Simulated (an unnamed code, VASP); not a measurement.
# Ba8CaTi9O27 (Ba0.9Ca0.1TiO3, tetragonal perovskite) in two plane-wave programs

One calculation is typed for both programs; each brings its own data sets. How far apart do they land? The cell is invented: As first built, before any earlier steps moved the atoms or strained the cell (in the runner's words): 3x3x2 conventional cells of the BaTiO3 type (90 atoms: 54 O, 2 Ca, 18 Ti, 16 Ba); Ba/Ca share their sites, the best of 600 random draws by like-pair counts in two shells; start lattice of BaTiO3; atoms moved at random by 0.02 A. It may not be a known or stable phase. Of the first pair: The structure shown is the start of the unnamed-code relaxation below; VASP solves that cell, so the two are compared at the walk's first step.

Calculated with the unnamed code; plane waves, with VASP 6.6.1 beside it; PBE.

### 1. Set-up

The cell holds 90 atoms: 54 O, 2 Ca, 18 Ti and 16 Ba. Its edges and angles: a = 11.999 Å, b = 11.999 Å, c = 8.036 Å, α = 90.0°, β = 90.0°, γ = 90.0°. It derives from BaTiO3 (BaTiO3 type, space group 99), repeated 3×3×2. As first built, before any earlier steps moved the atoms or strained the cell (in the runner's words): 3x3x2 conventional cells of the BaTiO3 type (90 atoms: 54 O, 2 Ca, 18 Ti, 16 Ba); Ba/Ca share their sites, the best of 600 random draws by like-pair counts in two shells; start lattice of BaTiO3; atoms moved at random by 0.02 A.

### 2. The unnamed code: relaxation, PBE

The unnamed code runs on its default PAW (the set named soft_2) files.

The two programs are compared at the cell with which this relaxation starts, whose forces are those of its first step.

File input.yaml:

```yaml
crystal:
  lattice:
    - [11.9994, 0.0, 0.0]
    - [0.0, 11.9994, 0.0]
    - [0.0, 0.0, 8.036]
  atoms:
    - { symbol: O, position: [0.1678, 0.16816, 0.01464] }
    - { symbol: O, position: [0.16604, 0.00041, 0.25585] }
    - { symbol: O, position: [0.99894, 0.16417, 0.26555] }
    - { symbol: O, position: [0.16531, 0.1678, 0.51165] }
    - { symbol: O, position: [0.17112, 0.00162, 0.75712] }
    - { symbol: O, position: [0.00043, 0.16569, 0.7569] }
    - { symbol: O, position: [0.16506, 0.5007, 0.00781] }
    - { symbol: O, position: [0.16735, 0.33423, 0.25579] }
    - { symbol: O, position: [0.99876, 0.49982, 0.25696] }
    - { symbol: O, position: [0.16757, 0.49707, 0.51101] }
    - { symbol: O, position: [0.16847, 0.33244, 0.75237] }
    - { symbol: O, position: [0.00069, 0.50195, 0.762] }
    - { symbol: O, position: [0.17165, 0.8358, 0.00806] }
    - { symbol: O, position: [0.16373, 0.66589, 0.25651] }
    - { symbol: O, position: [0.99778, 0.83287, 0.25723] }
    - { symbol: O, position: [0.16941, 0.83136, 0.5036] }
    - { symbol: O, position: [0.16412, 0.66567, 0.75462] }
    - { symbol: O, position: [0.00173, 0.83459, 0.75933] }
    - { symbol: O, position: [0.49732, 0.16499, 0.01086] }
    - { symbol: O, position: [0.50306, 0.00019, 0.26137] }
    - { symbol: O, position: [0.33417, 0.1661, 0.26094] }
    - { symbol: O, position: [0.50184, 0.16544, 0.50546] }
    - { symbol: O, position: [0.49882, 0.00267, 0.75967] }
    - { symbol: O, position: [0.33396, 0.16734, 0.75979] }
    - { symbol: O, position: [0.49982, 0.49809, 0.0057] }
    - { symbol: O, position: [0.4989, 0.33322, 0.26065] }
    - { symbol: O, position: [0.3309, 0.50323, 0.25772] }
    - { symbol: O, position: [0.49926, 0.50139, 0.50888] }
    - { symbol: O, position: [0.49992, 0.33443, 0.75585] }
    - { symbol: O, position: [0.33009, 0.50134, 0.7566] }
    - { symbol: O, position: [0.50035, 0.8353, 0.00516] }
    - { symbol: O, position: [0.49953, 0.66804, 0.25736] }
    - { symbol: O, position: [0.33313, 0.83245, 0.25644] }
    - { symbol: O, position: [0.50244, 0.83555, 0.50949] }
    - { symbol: O, position: [0.49988, 0.66761, 0.75818] }
    - { symbol: O, position: [0.33437, 0.83166, 0.75879] }
    - { symbol: O, position: [0.83422, 0.16563, 0.00856] }
    - { symbol: O, position: [0.83261, 0.99844, 0.25634] }
    - { symbol: O, position: [0.6657, 0.16774, 0.25607] }
    - { symbol: O, position: [0.83397, 0.16623, 0.51089] }
    - { symbol: O, position: [0.83572, 0.00191, 0.76007] }
    - { symbol: O, position: [0.66858, 0.16575, 0.7589] }
    - { symbol: O, position: [0.83455, 0.49999, 0.00879] }
    - { symbol: O, position: [0.83556, 0.33171, 0.25904] }
    - { symbol: O, position: [0.66482, 0.49827, 0.25701] }
    - { symbol: O, position: [0.83483, 0.49908, 0.50817] }
    - { symbol: O, position: [0.83484, 0.33065, 0.76315] }
    - { symbol: O, position: [0.66705, 0.49836, 0.75986] }
    - { symbol: O, position: [0.83285, 0.83434, 0.01021] }
    - { symbol: O, position: [0.83197, 0.66595, 0.25842] }
    - { symbol: O, position: [0.6662, 0.83317, 0.26075] }
    - { symbol: O, position: [0.83432, 0.83288, 0.50424] }
    - { symbol: O, position: [0.8325, 0.66583, 0.75437] }
    - { symbol: O, position: [0.66685, 0.83481, 0.76077] }
    - { symbol: Ca, position: [0.00138, 0.99743, 0.49854] }
    - { symbol: Ca, position: [0.00093, 0.66631, 0.49738] }
    - { symbol: Ti, position: [0.1685, 0.16919, 0.25152] }
    - { symbol: Ti, position: [0.16612, 0.16345, 0.74766] }
    - { symbol: Ti, position: [0.16625, 0.4997, 0.24557] }
    - { symbol: Ti, position: [0.16613, 0.49884, 0.74407] }
    - { symbol: Ti, position: [0.16748, 0.83366, 0.24826] }
    - { symbol: Ti, position: [0.16549, 0.833, 0.74602] }
    - { symbol: Ti, position: [0.50055, 0.16868, 0.24535] }
    - { symbol: Ti, position: [0.50122, 0.16592, 0.74306] }
    - { symbol: Ti, position: [0.50135, 0.50052, 0.24544] }
    - { symbol: Ti, position: [0.50021, 0.50114, 0.74399] }
    - { symbol: Ti, position: [0.50367, 0.83131, 0.24334] }
    - { symbol: Ti, position: [0.4993, 0.83507, 0.73995] }
    - { symbol: Ti, position: [0.8334, 0.169, 0.24757] }
    - { symbol: Ti, position: [0.83367, 0.16775, 0.74599] }
    - { symbol: Ti, position: [0.8337, 0.49925, 0.24313] }
    - { symbol: Ti, position: [0.83176, 0.50162, 0.74223] }
    - { symbol: Ti, position: [0.83247, 0.83136, 0.24733] }
    - { symbol: Ti, position: [0.83385, 0.83277, 0.74234] }
    - { symbol: Ba, position: [0.00076, 0.00083, 0.00028] }
    - { symbol: Ba, position: [0.00082, 0.33355, 0.00074] }
    - { symbol: Ba, position: [0.99876, 0.33253, 0.49884] }
    - { symbol: Ba, position: [0.00039, 0.67035, 0.99756] }
    - { symbol: Ba, position: [0.33483, 0.00017, 0.00102] }
    - { symbol: Ba, position: [0.33418, 0.99999, 0.49789] }
    - { symbol: Ba, position: [0.33412, 0.33353, 0.00218] }
    - { symbol: Ba, position: [0.33023, 0.33293, 0.50082] }
    - { symbol: Ba, position: [0.33397, 0.66756, 0.00096] }
    - { symbol: Ba, position: [0.33487, 0.6678, 0.50543] }
    - { symbol: Ba, position: [0.6646, 0.99843, 0.99801] }
    - { symbol: Ba, position: [0.66603, 0.99882, 0.4978] }
    - { symbol: Ba, position: [0.66541, 0.33399, 0.99946] }
    - { symbol: Ba, position: [0.6656, 0.33086, 0.5002] }
    - { symbol: Ba, position: [0.6641, 0.66851, 0.00062] }
    - { symbol: Ba, position: [0.66989, 0.66452, 0.50367] }
kpoints:
  mp_grid: { grid: [2, 2, 2], shift: [0.5, 0.5, 0.5] }
hamiltonian:
  xc: pbe
scf:
  occupations: { method: fixed }
output:
  forces: true
  stress: true
relax:
  f_tol: 0.02
  max_steps: 45
  cell: { stress_tol: 0.1 }
```

On the command line:

```
$ dft run input.yaml --threads 8 --pin off --max-ram 15360MiB --backend cpu --events-out ev --progress --plain --runs-dir out
```

Numbers of over 12 decimals in the logs are rounded to 6 here.

Output:

```text
The last accepted step is kept in <dir> (removed where the run ends without a failure and the disk answers)
Engine: dft, x86_64-unknown-linux-gnu
Pseudopotentials: kind: paw
Pseudopotential: O, paw, valence charge 6, recommended cutoff 420 eV (normal), O.paw
Pseudopotential: Ca, paw, valence charge 10, recommended cutoff 420 eV (normal), Ca.paw
Pseudopotential: Ti, paw, valence charge 12, recommended cutoff 420 eV (normal), Ti.paw
Pseudopotential: Ba, paw, valence charge 10, recommended cutoff 420 eV (normal), Ba.paw
Functional definition: PBE
  parameter kappa = 0.804
  parameter beta = 0.066725
  exchange = pbe_x(kappa = kappa, mu = beta*pi^2/3)
  correlation = pbe_c(beta = beta)
Crystal: 90 atoms, lattice volume = 1157.068 Å³
Basis set: ecut = 420 eV, 22595 PW (Γ), exchange–correlation on 162×162×108 points (8 copies of the dense FFT grid, shifted against one another)
Bands: 450, of which v1, the nominal top of the filled ones, is band 360 counted from 1 (359 counted from 0)
Symmetry: 1 space group operations
Space group: P1 (ITA 1), of the structure as read, at distance tolerance 1.0e-4 Å
k-points: 4 of 8 (time reversal used)
Non-local potential: O, projectors of the file, l = 0: 2, l = 1: 2, l = 2: 1
Non-local potential: Ca, projectors of the file, l = 0: 3, l = 1: 2, l = 2: 2
Non-local potential: Ti, projectors of the file, l = 0: 3, l = 1: 2, l = 2: 3, l = 3: 1
Non-local potential: Ba, projectors of the file, l = 0: 3, l = 1: 2, l = 2: 2, l = 3: 2
PAW form: soft (Blöchl's): semilocal exchange-correlation on the pseudo side does not see the compensation charge
PAW one-centre angular grid: O, 110 points (default); XC on 64 Gauss nodes
PAW one-centre angular grid: Ca, 110 points (default); XC on 64 Gauss nodes
PAW one-centre angular grid: Ti, 590 points (default); XC on 64 Gauss nodes
PAW one-centre angular grid: Ba, 194 points (default); XC on 64 Gauss nodes
Initial density: superposition of atomic densities (neutral atoms: chi_scale 0, normalization atom), corrected by the library's trained network
Initial wavefunctions: pseudopotential atomic-orbital guess
Functional: x = pbe(κ = 0.804, μ = 0.219515), c = pbe(β = 0.066725)
SCF iter   1: F=—  HF=-174606.075162 eV  |F-HF|=—  |Δ(HF+E_count)|=         —  Δρ=1.87e-3  dr2=3.40e-2  ethr=1.77e-3  ⟨swp⟩=4.0  Hψ=5704  notcnv=0  defer=348
preconditioner: auto → Resta (q_TF=auto, 2.521 Å⁻¹)  ε∞=5.8  [insulator: Δε(μ)=2.146 eV  Ē_g=11.957 eV  n_scr=314 (ndim 8)  ℏωp=26.1 eV  f_vac=0.000  ε∞_Penn≈5.8]
SCF iter   2: F=—  HF=-174606.068019 eV  |F-HF|=—  |Δ(HF+E_count)|=   7.14e-3  Δρ=1.04e-3  dr2=8.07e-3  ethr=4.72e-6  ⟨swp⟩=3.0  Hψ=3376  notcnv=0  defer=352
SCF iter   3: F=—  HF=-174606.068779 eV  |F-HF|=—  |Δ(HF+E_count)|=   7.60e-4  Δρ=5.19e-4  dr2=1.89e-3  ethr=1.12e-6  ⟨swp⟩=2.0  Hψ=2740  notcnv=0  defer=352
SCF iter   4: F=—  HF=-174606.069780 eV  |F-HF|=—  |Δ(HF+E_count)|=   1.00e-3  Δρ=2.25e-4  dr2=5.22e-4  ethr=2.63e-7  ⟨swp⟩=2.0  Hψ=2088  notcnv=0  defer=328
SCF iter   5: F=—  HF=-174606.069915 eV  |F-HF|=—  |Δ(HF+E_count)|=   1.35e-4  Δρ=5.83e-5  dr2=5.14e-5  ethr=7.25e-8  ⟨swp⟩=2.0  Hψ=2911  notcnv=0  defer=328
SCF iter   6: F=—  HF=-174606.061285 eV  |F-HF|=—  |Δ(HF+E_count)|=   8.63e-3  Δρ=3.39e-5  dr2=1.14e-5  ethr=7.14e-9  ⟨swp⟩=2.2  Hψ=2913  notcnv=0  defer=328
SCF iter   7: F=—  HF=-174606.061289 eV  |F-HF|=—  |Δ(HF+E_count)|=   3.44e-6  Δρ=1.43e-5  dr2=1.85e-6  ethr=1.59e-9  ⟨swp⟩=2.0  Hψ=2540  notcnv=0  defer=328
SCF iter   8: F=—  HF=-174606.061289 eV  |F-HF|=—  |Δ(HF+E_count)|=   4.28e-7  Δρ=6.78e-6  dr2=5.13e-7  ethr=2.57e-10  ⟨swp⟩=2.0  Hψ=2910  notcnv=0  defer=328
SCF iter   9: F=-174606.061289 eV  HF=-174606.061289 eV  |F-HF|=1.62e-8  |Δ(HF+E_count)|=   7.27e-8  Δρ=2.08e-6  dr2=4.89e-8  ethr=1.39e-11  ⟨swp⟩=4.0  Hψ=6221  notcnv=0
SCF 1 converged in 9 iterations: F = -174606.061289 eV  dr2 = 4.89e-8
  greatest PAW one-centre occupation: 0.999 electrons in one spin orbital (limit 2), on the Ti atom at site 69 (counted from 0), in its partial waves of l = 0
relax step   1: F+E_penalty+E_count = -174606.06128926 eV  Δ(F+E_penalty+E_count) = +0.000e0 eV  max|allowed force component| = 1.015e0 eV/Å  Δτ_max = 0.0000 Å  P = +0.732 GPa  Ω = 1157.068 Å³  (9 SCF iters, dr2 threshold 1.00e-7 eV, accepted)
Crystal: 90 atoms, lattice volume = 1165.047 Å³
Basis set: ecut = 420 eV, 22777 PW (Γ), exchange–correlation on 162×162×108 points (8 copies of the dense FFT grid, shifted against one another)
Initial density: handed on by an earlier stage of this run
Initial wavefunctions: those handed on with the density
iter 1 solved again at ethr=5.15e-4 eV; its pass at ethr=3.10e-3 eV (dr2=3.71e0 eV) is discarded
SCF iter   1: F=—  HF=-174606.833670 eV  |F-HF|=—  |Δ(HF+E_count)|=         —  Δρ=1.18e-2  dr2=3.71e0  ethr=5.15e-4  ⟨swp⟩=1.0  Hψ=6394  notcnv=0  defer=336
[...]
atom  78  Ba    -0.00019226     0.00294189     0.00086007
  atom  79  Ba     0.00135813     0.00232655     0.00331210
  atom  80  Ba    -0.00024537     0.00266624    -0.00005676
  atom  81  Ba    -0.00176128    -0.00463599     0.00323739
  atom  82  Ba    -0.00144773    -0.00793413     0.00040049
  atom  83  Ba     0.00092828     0.00534390     0.00260587
  atom  84  Ba     0.00133706     0.00466800    -0.00055708
  atom  85  Ba    -0.00110637     0.00248273     0.00373476
  atom  86  Ba     0.00002978     0.00277862    -0.00069874
  atom  87  Ba     0.00108402    -0.00454911     0.00363734
  atom  88  Ba     0.00118844    -0.00743926    -0.00044971
  atom  89  Ba    -0.00099294     0.00502244     0.00299291
  atom  90  Ba    -0.00147756     0.00462757    -0.00112840
  max |Σ_I F_I| component: 5.05e-5 eV/Å
--- Stress (GPa, compression-positive) ---
        0.003406      -0.000493       0.000391
       -0.000493      -0.012999       0.001270
        0.000391       0.001270       0.080861
  P = ⅓ Tr σ = 0.0238 GPa (0.238 kbar)
--- Relaxed structure (17 steps of the walk, 15 accepted, 2 SCFs on fresh bases) ---
  F+E_penalty+E_count = -174607.60417057 eV   max|allowed force component| = 1.031e-2 eV/Å   (the final SCF, on the basis selected at the relaxed cell)
  cell:  # Å, volume = 1191.4607 Å³
    - [11.881272, -0.000277303, 0.000523273]
    - [-0.000277303, 12.118022, -0.059674]
    - [0.000350436, -0.039964, 8.275521]
  atoms:
    - { symbol: O, position: [0.166323, 0.163846, 0.019526] }
    - { symbol: O, position: [0.160425, -0.00519202, 0.267789] }
    - { symbol: O, position: [1.000181, 0.159556, 0.265247] }
    - { symbol: O, position: [0.160630, 0.160092, 0.514587] }
    - { symbol: O, position: [0.165700, -0.00650262, 0.755994] }
    - { symbol: O, position: [0.000300973, 0.162052, 0.763301] }
    - { symbol: O, position: [0.165577, 0.500485, 0.021211] }
    - { symbol: O, position: [0.165507, 0.327876, 0.260206] }
    - { symbol: O, position: [1.000158, 0.499607, 0.267008] }
    - { symbol: O, position: [0.164452, 0.501526, 0.515686] }
    - { symbol: O, position: [0.166053, 0.325497, 0.754988] }
    - { symbol: O, position: [0.000250232, 0.495383, 0.763488] }
    - { symbol: O, position: [0.165518, 0.832713, 0.022145] }
    - { symbol: O, position: [0.160599, 0.663027, 0.267074] }
    - { symbol: O, position: [1.000172, 0.829285, 0.270389] }
    - { symbol: O, position: [0.157920, 0.829077, 0.513703] }
    - { symbol: O, position: [0.165919, 0.662395, 0.758047] }
    - { symbol: O, position: [0.000267573, 0.828078, 0.765253] }
    - { symbol: O, position: [0.500216, 0.165140, 0.017714] }
    - { symbol: O, position: [0.500171, -0.00575549, 0.258668] }
    - { symbol: O, position: [0.332735, 0.162293, 0.262014] }
    - { symbol: O, position: [0.500207, 0.165222, 0.516669] }
    - { symbol: O, position: [0.500305, -0.00576356, 0.759017] }
    - { symbol: O, position: [0.333075, 0.162011, 0.757713] }
[...]
- { symbol: O, position: [0.834486, 0.325527, 0.754957] }
    - { symbol: O, position: [0.667894, 0.497081, 0.759738] }
    - { symbol: O, position: [0.834894, 0.832728, 0.022172] }
    - { symbol: O, position: [0.839724, 0.663030, 0.267065] }
    - { symbol: O, position: [0.668151, 0.830648, 0.262889] }
    - { symbol: O, position: [0.842477, 0.829104, 0.513653] }
    - { symbol: O, position: [0.834635, 0.662359, 0.757988] }
    - { symbol: O, position: [0.668172, 0.829651, 0.756378] }
    - { symbol: Ca, position: [7.777662047301637e-5, 1.010586, 0.456243] }
    - { symbol: Ca, position: [0.000130938, 0.680809, 0.458164] }
    - { symbol: Ti, position: [0.166889, 0.173445, 0.240477] }
    - { symbol: Ti, position: [0.163695, 0.170767, 0.735070] }
    - { symbol: Ti, position: [0.165600, 0.508055, 0.242505] }
    - { symbol: Ti, position: [0.163932, 0.510334, 0.735254] }
    - { symbol: Ti, position: [0.166181, 0.840473, 0.242802] }
    - { symbol: Ti, position: [0.161373, 0.840127, 0.732550] }
    - { symbol: Ti, position: [0.500187, 0.174019, 0.238868] }
    - { symbol: Ti, position: [0.499943, 0.173150, 0.737873] }
    - { symbol: Ti, position: [0.500235, 0.508053, 0.238948] }
    - { symbol: Ti, position: [0.500128, 0.507242, 0.738973] }
    - { symbol: Ti, position: [0.500200, 0.841076, 0.240034] }
    - { symbol: Ti, position: [0.499970, 0.839976, 0.737011] }
    - { symbol: Ti, position: [0.833467, 0.173456, 0.240485] }
    - { symbol: Ti, position: [0.836185, 0.170802, 0.735047] }
    - { symbol: Ti, position: [0.834848, 0.508060, 0.242541] }
    - { symbol: Ti, position: [0.836337, 0.510329, 0.735210] }
    - { symbol: Ti, position: [0.834187, 0.840480, 0.242821] }
    - { symbol: Ti, position: [0.838548, 0.840172, 0.732504] }
    - { symbol: Ba, position: [0.000162404, 0.00197115, -0.00607342] }
    - { symbol: Ba, position: [0.000180457, 0.335672, -0.00387808] }
    - { symbol: Ba, position: [1.000150, 0.336690, 0.498208] }
    - { symbol: Ba, position: [0.000179245, 0.669449, 0.995594] }
    - { symbol: Ba, position: [0.332628, 0.00173553, -0.00527146] }
    - { symbol: Ba, position: [0.332137, 1.002355, 0.498606] }
    - { symbol: Ba, position: [0.331809, 0.336288, -0.00488471] }
    - { symbol: Ba, position: [0.332878, 0.336335, 0.498806] }
    - { symbol: Ba, position: [0.332567, 0.670202, -0.00409988] }
    - { symbol: Ba, position: [0.332340, 0.669642, 0.498429] }
    - { symbol: Ba, position: [0.667730, 1.001735, 0.994685] }
    - { symbol: Ba, position: [0.668101, 1.002365, 0.498626] }
    - { symbol: Ba, position: [0.668569, 0.336295, 0.995092] }
    - { symbol: Ba, position: [0.667396, 0.336334, 0.498828] }
    - { symbol: Ba, position: [0.667847, 0.670213, -0.00415201] }
    - { symbol: Ba, position: [0.667980, 0.669648, 0.498461] }
```

Elapsed: 23 min, on 8 threads of Intel Xeon at 2.70GHz, shared host; peak memory 8.3 GiB.

Reading the cycles: dr2 is the Hartree energy of the density residual (eV), the measure of convergence; HF is the Harris–Foulkes estimate of the energy, which meets the free energy F at convergence.

(Part 1 of 2 ends here.)

[Lines on the potential files, build, host, timing and source positions are cut from VASP's logs without a mark.]

[Logs are printed without paths, hosts, clocks, repeated set-up lines and the standing remarks that a program may print on its own settings, such as how far it seeks lower states.]

[Hosts, paths, dates, database ids (printed as entryN), source tags and the programs' standing remarks are cut or masked in the printed files.]

[VASP runs that did not converge can be left out without a line of their own.]
